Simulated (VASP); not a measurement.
A run of VASP 6.6.1:

The input INCAR:

```
PREC     = Accurate       # precision mode
ENCUT    = 500            # plane-wave cutoff, eV
EDIFF    = 1E-6           # SCF threshold, eV
ISMEAR   = 0              # smearing method
SIGMA    = 0.15           # smearing width, eV
LREAL    = False          # projectors in reciprocal space
LASPH    = True           # aspherical terms in the spheres
NELM     = 120            # most SCF steps
ALGO     = Normal         # electronic algorithm
ISIF     = 2              # what is computed and relaxed
LWAVE    = False          # write WAVECAR
LCHARG   = False          # write CHGCAR
GGA      = PS             # functional
NBANDS   = 28             # bands
GGA_COMPAT= False
```

The input KPOINTS:

```
Automatic mesh
0
Gamma
  4 4 4
  0.5 0.5 0.5
```

Contents of POSCAR:

```
ScPd3
1.0
    3.9820000000      0.0000000000      0.0000000000
    0.0000000000      3.9820000000      0.0000000000
    0.0000000000      0.0000000000      3.9820000000
Sc Pd
1 3
Direct
    0.0000000000      0.0000000000      0.0000000000
    0.0000000000      0.5000000000      0.5000000000
    0.5000000000      0.0000000000      0.5000000000
    0.5000000000      0.5000000000      0.0000000000
```

Potentials or basis: VASP PAW PBE potentials, release 64 (Sc_sv, Pd).

Launch:

```bash
$ cat potpaw_PBE.64/Sc_sv/POTCAR potpaw_PBE.64/Pd/POTCAR > POTCAR
$ mpirun -np 1 vasp_std > vasp.out
```

Hardware: 1 thread of Intel Xeon 8259CL, on a shared host.

**Question.** How long does it take, and how much memory?

**Answer.** Wall time 19 s on 1 thread of Intel Xeon 8259CL, on a shared host, peak memory 0.16 GiB. Counts: scf iterations 13, k points 4.
